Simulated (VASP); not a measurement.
# Na3Ga (Pm-3m) in VASP: single point with r2SCAN

Aim: the single point of Na3Ga with r2SCAN.

Program: VASP 6.6.1. These are calculated values, not measurements. Logs are shortened: lines on timing, memory, paths and dates and some standing lists are left out, and cuts for length are marked.

### 1 The cell of the first run

It takes space group Pm-3m (No. 221, cubic). The conventional cell has a = 4.875 Å, b = 4.875 Å, c = 4.875 Å, α = 90.00°, β = 90.00°, γ = 90.00°. Na (site symmetry 4/mmm) has 8 Na at 3.45 Å and 4 Ga at 3.45 Å within 4.5 Å. Within 4.5 Å of Ga (site symmetry m-3m) lie 12 Na at 3.45 Å.

### 2 Single point, r2SCAN

Contents of POSCAR:

```
Na3Ga
1.0
    4.8745093082      0.0000000000      0.0000000000
    0.0000000000      4.8745093082      0.0000000000
    0.0000000000      0.0000000000      4.8745093082
Na Ga
3 1
Direct
    0.5000000000      0.0000000000      0.5000000000
    0.0000000000      0.5000000000      0.5000000000
    0.5000000000      0.5000000000      0.0000000000
    0.0000000000      0.0000000000      0.0000000000
```

Contents of INCAR.step1:

```
  ALGO = Normal
  EDIFF = 1E-5
  ENCUT = 550
  GGA = PE
  GGA_COMPAT = False
  ISMEAR = 1
  LASPH = True
  LCHARG = False
  LREAL = False
  LWAVE = True
  NBANDS = 25
  NELM = 120
  PREC = Accurate
  SIGMA = 0.1
```

Contents of INCAR.step2:

```
  ALGO = Normal
  EDIFF = 1E-6
  ENCUT = 550
  GGA_COMPAT = False
  ISIF = 2
  ISMEAR = 1
  ISTART = 1
  LASPH = True
  LCHARG = False
  LMIXTAU = True
  LREAL = False
  LWAVE = False
  METAGGA = R2SCAN
  NBANDS = 25
  NELM = 120
  PREC = Accurate
  SIGMA = 0.1
```

Contents of KPOINTS:

```
k-points
0
Gamma
  5 5 5
```

Potentials or basis: VASP PAW PBE potentials, release 64 (Na_pv, Ga_d).

On the command line:

```console
$ cat potpaw_PBE.64/Na_pv/POTCAR potpaw_PBE.64/Ga_d/POTCAR > POTCAR
$ cp INCAR.step1 INCAR
$ mpirun -np 1 vasp_std > vasp.out
$ cp INCAR.step2 INCAR
$ mpirun -np 1 vasp_std > vasp.out
```

OUTCAR:

```text
EDIFF = 1E-6
   ENCUT = 550
   ISIF = 2
   ISMEAR = 1
   ISTART = 1
   LASPH = True
   LREAL = False
   METAGGA = R2SCAN
   NELM = 120
   PREC = Accurate

 ion  position               nearest neighbor table
   1  0.500  0.000  0.500-
   2  0.000  0.500  0.500-
   3  0.500  0.500  0.000-
   4  0.000  0.000  0.000-

  LATTYP: Found a simple cubic cell.
 ALAT       =     4.8745093082

  Lattice vectors:

 A1 = (   4.8745093082,   0.0000000000,   0.0000000000)
 A2 = (   0.0000000000,   4.8745093082,   0.0000000000)
 A3 = (   0.0000000000,   0.0000000000,   4.8745093082)

Analysis of symmetry for initial positions (statically):
=====================================================================
 Subroutine PRICEL returns:
 Original cell was already a primitive cell.

 Routine SETGRP: Setting up the symmetry group for a
 simple cubic supercell.

 Subroutine GETGRP returns: Found 48 space group operations
 (whereof 48 operations were pure point group operations)
 out of a pool of 48 trial point group operations.

The static configuration has the point symmetry O_h .

Analysis of symmetry for dynamics (positions and initial velocities):
=====================================================================
 Subroutine PRICEL returns:
 Original cell was already a primitive cell.

 Routine SETGRP: Setting up the symmetry group for a
 simple cubic supercell.

 Subroutine GETGRP returns: Found 48 space group operations
 (whereof 48 operations were pure point group operations)
 out of a pool of 48 trial point group operations.

The dynamic configuration has the point symmetry O_h .

 Subroutine INISYM returns: Found 48 space group operations
 (whereof 48 operations are pure point group operations),
 and found     1 'primitive' translations

----------------------------------------------------------------------------------------

                                     Primitive cell

  volume of cell :     115.8224

  direct lattice vectors                    reciprocal lattice vectors
     4.874509308  0.000000000  0.000000000     0.205148854  0.000000000  0.000000000
     0.000000000  4.874509308  0.000000000     0.000000000  0.205148854  0.000000000
     0.000000000  0.000000000  4.874509308     0.000000000  0.000000000  0.205148854

  length of vectors
     4.874509308  4.874509308  4.874509308     0.205148854  0.205148854  0.205148854

  position of ions in fractional coordinates (direct lattice)
     0.500000000  0.000000000  0.500000000
     0.000000000  0.500000000  0.500000000
     0.500000000  0.500000000  0.000000000
     0.000000000  0.000000000  0.000000000

  ion indices of the primitive-cell ions
   primitive index   ion index
                 1           1
                 2           2
                 3           3
                 4           4

----------------------------------------------------------------------------------------

 KPOINTS: k-points

Automatic generation of k-mesh.
 Grid dimensions read from file:
 generate k-points for:    5    5    5

 Generating k-lattice:

  Cartesian coordinates                     Fractional coordinates (reciprocal lattice)
     0.041029771  0.000000000  0.000000000     0.200000000  0.000000000  0.000000000
     0.000000000  0.041029771  0.000000000     0.000000000  0.200000000  0.000000000
     0.000000000  0.000000000  0.041029771     0.000000000  0.000000000  0.200000000

  Length of vectors
     0.041029771  0.041029771  0.041029771

  Shift w.r.t. Gamma in fractional coordinates (k-lattice)
     0.000000000  0.000000000  0.000000000

 Subroutine IBZKPT returns following result:
 ===========================================

 Found     10 irreducible k-points:

 Following reciprocal coordinates:
            Coordinates               Weight
  0.000000  0.000000  0.000000      1.000000
  0.200000  0.000000  0.000000      6.000000
  0.400000  0.000000  0.000000      6.000000
  0.200000  0.200000  0.000000     12.000000
  0.400000  0.200000  0.000000     24.000000
  0.400000  0.400000  0.000000     12.000000
  0.200000  0.200000  0.200000      8.000000
  0.400000  0.200000  0.200000     24.000000
  0.400000  0.400000  0.200000     24.000000
  0.400000  0.400000  0.400000      8.000000
   k-points           NKPTS =     10   k-points in BZ     NKDIM =     10   number of bands    NBANDS=     25
   number of dos      NEDOS =    301   number of ions     NIONS =      4
   total plane-waves  NPLWV =  64000
   dimension x,y,z NGX =    40 NGY =   40 NGZ =   40
   dimension x,y,z NGXF=    80 NGYF=   80 NGZF=   80
   ions per type =               3   1
   NGX,Y,Z   is equivalent  to a cutoff of  13.64, 13.64, 13.64 a.u.
   NGXF,Y,Z  is equivalent  to a cutoff of  27.28, 27.28, 27.28 a.u.
 SYSTEM =  unknown system
   PREC   = accura    normal or accurate (medium, high low for compatibility)
   ISTART =      1    job   : 0-new  1-cont  2-samecut
   ICHARG =      0    charge: 1-file 2-atom 10-const
   ISPIN  =      1    spin polarized calculation?
   LNONCOLLINEAR =      F non collinear calculations
   LSORBIT =      F    spin-orbit coupling
   LASPH  =      T    aspherical Exc in radial PAW
   ENCUT  =  550.0 eV  40.42 Ry    6.36 a.u.   9.32  9.32  9.32*2*pi/ulx,y,z
   NELM   =    120;   NELMIN=  2; NELMDL=  0     # of ELM steps
   EDIFF  = 0.1E-05   stopping-criterion for ELM
   LREAL  =      F    real-space projection
   EDIFFG = 0.1E-04   stopping-criterion for IOM
   NSW    =      0    number of steps for IOM
   IBRION =     -1    ionic relax: 0-MD 1-quasi-New 2-CG
   NFREE  =      0    steps in history (QN), initial steepest desc. (CG)
   ISIF   =      2    stress and relaxation
   ISYM   =      2    0-nonsym 1-usesym 2-fastsym
   POTIM  = 0.5000    time-step for ionic-motion
   TEBEG  =    0.0;   TEEND  =   0.0 temperature during run
   PSTRESS=    0.0 pullay stress
   NELECT =      34.0000    total number of electrons
   NUPDOWN=      -1.0000    fix difference up-down
   EMIN   =  10.00;   EMAX   =-10.00  energy-range for DOS
   EFERMI =   0.00;   METHOD = LEGACY
   ISMEAR =     1;   SIGMA  =   0.10  broadening in eV -4-tet -1-fermi 0-gaus
   EFERMI_NEDOS =   21; number of points for ismear=-14 and -15
   IALGO  =     38    algorithm
   IMIX   =      4    mixing-type and parameters
     AMIX     =   0.40;   BMIX     =  1.00
     AMIX_MAG =   1.60;   BMIX_MAG =  1.00
  volume/ion in A,a.u.               =      28.96       195.40
  Fermi-wavevector in a.u.,A,eV,Ry     =   1.088020  2.056060 16.106409  1.183788
  Thomas-Fermi vector in A             =   2.224192
   LORBIT       =      0    0 simple, 1 ext, 2 COOP (PROOUT), +10 PAW based schemes
   METAGGA = R2SCAN    functional components
   LHFCALC =     F    Hartree Fock is set to
   AEXX    =    0.0000 exact exchange contribution
   IVDW    =     0    specifies the selected vdW correction
   LEPSILON=     F    determine dielectric tensor
   LRPA    =     F    only Hartree local field effects (RPA)
 non-spin polarized calculation
 Methfessel and Paxton  Order N= 1 SIGMA  =   0.10
  energy-cutoff  :      550.00
  volume of cell :      115.82
 maximum number of plane-waves:      3407
 NGX is ok and might be reduce to    40
   NGX = 19   NGY = 19   NGZ = 19

 number of electron      34.0000036 magnetization

 Free energy of the ion-electron system (eV)
  ---------------------------------------------------
  ext. energy  EPLUGINS =         0.00000000
  ---------------------------------------------------
  free energy    TOTEN  =       -21.86643464 eV

  energy without entropy =      -21.86618159  energy(sigma->0) =      -21.86635029

 E-fermi :   1.0939     XC(G=0):  -8.1662

 val. band max:        1.0816559003   @ k =   0.0000   0.0000   0.0000
 cond. band min:       1.4432570357   @ k =   0.4000   0.2000   0.2000
 fundamental gap:      0.3616011354
 Fermi energy:         1.0938766972

 k-point     1 :       0.0000    0.0000    0.0000
  band No.  band energies     occupation
      1     -24.5631      2.00000
      2     -24.5631      2.00000
      3     -24.5631      2.00000
      4     -24.4858      2.00000
      5     -24.4858      2.00000
      6     -24.4858      2.00000
[... 17 lines left out ...]
     24       7.9736      0.00000
     25       8.3904      0.00000

 k-point     2 :       0.2000    0.0000    0.0000
  band No.  band energies     occupation
      1     -24.5614      2.00000
      2     -24.5614      2.00000
      3     -24.5603      2.00000
      4     -24.4887      2.00000
      5     -24.4871      2.00000
      6     -24.4871      2.00000
[... 17 lines left out ...]
     24       6.6567      0.00000
     25       9.0891      0.00000

 k-point     3 :       0.4000    0.0000    0.0000
  band No.  band energies     occupation
      1     -24.5585      2.00000
      2     -24.5585      2.00000
      3     -24.5551      2.00000
      4     -24.4954      2.00000
      5     -24.4899      2.00000
      6     -24.4899      2.00000
[... 17 lines left out ...]
     24       8.6132      0.00000
     25       9.1844      0.00000

 k-point     4 :       0.2000    0.2000    0.0000
  band No.  band energies     occupation
      1     -24.5669      2.00000
      2     -24.5597      2.00000
      3     -24.5514      2.00000
      4     -24.4967      2.00000
      5     -24.4876      2.00000
      6     -24.4874      2.00000
[... 17 lines left out ...]
     24       7.7193      0.00000
     25       7.7435      0.00000
[... 85 lines left out ...]
 k-point     8 :       0.4000    0.2000    0.2000
  band No.  band energies     occupation
      1     -24.5782      2.00000
      2     -24.5478      2.00000
      3     -24.5406      2.00000
      4     -24.5054      2.00000
      5     -24.5022      2.00000
      6     -24.4962      2.00000
[... 17 lines left out ...]
     24       7.6213      0.00000
     25       7.9497      0.00000

 k-point     9 :       0.4000    0.4000    0.2000
  band No.  band energies     occupation
      1     -24.5862      2.00000
      2     -24.5432      2.00000
      3     -24.5331      2.00000
      4     -24.5124      2.00000
      5     -24.5036      2.00000
      6     -24.5034      2.00000
[... 17 lines left out ...]
     24       8.8343      0.00000
     25       9.3943      0.00000

 k-point    10 :       0.4000    0.4000    0.4000
  band No.  band energies     occupation
      1     -24.5965      2.00000
      2     -24.5326      2.00000
      3     -24.5326      2.00000
      4     -24.5126      2.00000
      5     -24.5118      2.00000
      6     -24.5118      2.00000
[... 17 lines left out ...]
     24      10.2782      0.00000
     25      10.2782      0.00000

------------------------ aborting loop because EDIFF is reached ----------------------------------------

  FORCE on cell =-STRESS in cart. coord.  units (eV):
  Direction    XX          YY          ZZ          XY          YZ          ZX
  --------------------------------------------------------------------------------------
  -------------------------------------------------------------------------------------
  Total       -0.4767777     -0.4767777     -0.4767777      0.0000000     -0.0000000      0.0000000
  in kB       -6.5952891     -6.5952891     -6.5952891      0.0000000     -0.0000000      0.0000000
  external PRESSURE =      -6.5952891 kB  Pullay stress =       0.0000000 kB

 VOLUME and BASIS-vectors are now :
 -----------------------------------------------------------------------------
  energy-cutoff  :      550.00
  volume of cell :      115.82
      direct lattice vectors                 reciprocal lattice vectors
     4.874509308  0.000000000  0.000000000     0.205148854  0.000000000  0.000000000
     0.000000000  4.874509308  0.000000000     0.000000000  0.205148854  0.000000000
     0.000000000  0.000000000  4.874509308     0.000000000  0.000000000  0.205148854

 POSITION                                       TOTAL-FORCE (eV/Angst)
 -----------------------------------------------------------------------------------
      2.43725      0.00000      2.43725         0.000000      0.000000      0.000000
      0.00000      2.43725      2.43725         0.000000      0.000000      0.000000
      2.43725      2.43725      0.00000         0.000000      0.000000      0.000000
      0.00000      0.00000      0.00000         0.000000      0.000000      0.000000
 -----------------------------------------------------------------------------------
    total drift:                               -0.000000      0.000000     -0.000000

  FREE ENERGIE OF THE ION-ELECTRON SYSTEM (eV)
  ---------------------------------------------------
  free  energy   TOTEN  =       -21.8664346372 eV

  energy  without entropy=      -21.8661815928  energy(sigma->0) =      -21.86635029
```

Run time: 2.1 min. Hardware: 1 thread of Intel Xeon 8481C, shared host; peak memory 0.27 GiB.

Results:

```yaml
Free_energy: -21.8664 eV
Pressure: -0.7 GPa
Band_gap_on_the_k_mesh: zero (bands 17 and 18 overlap by 1.92 eV)
```

Caveat: the PAW data sets were made with another functional, which shifts forces and pressure a little.

The gap in the log of VASP goes by the Fermi energy; the results here count the filled bands.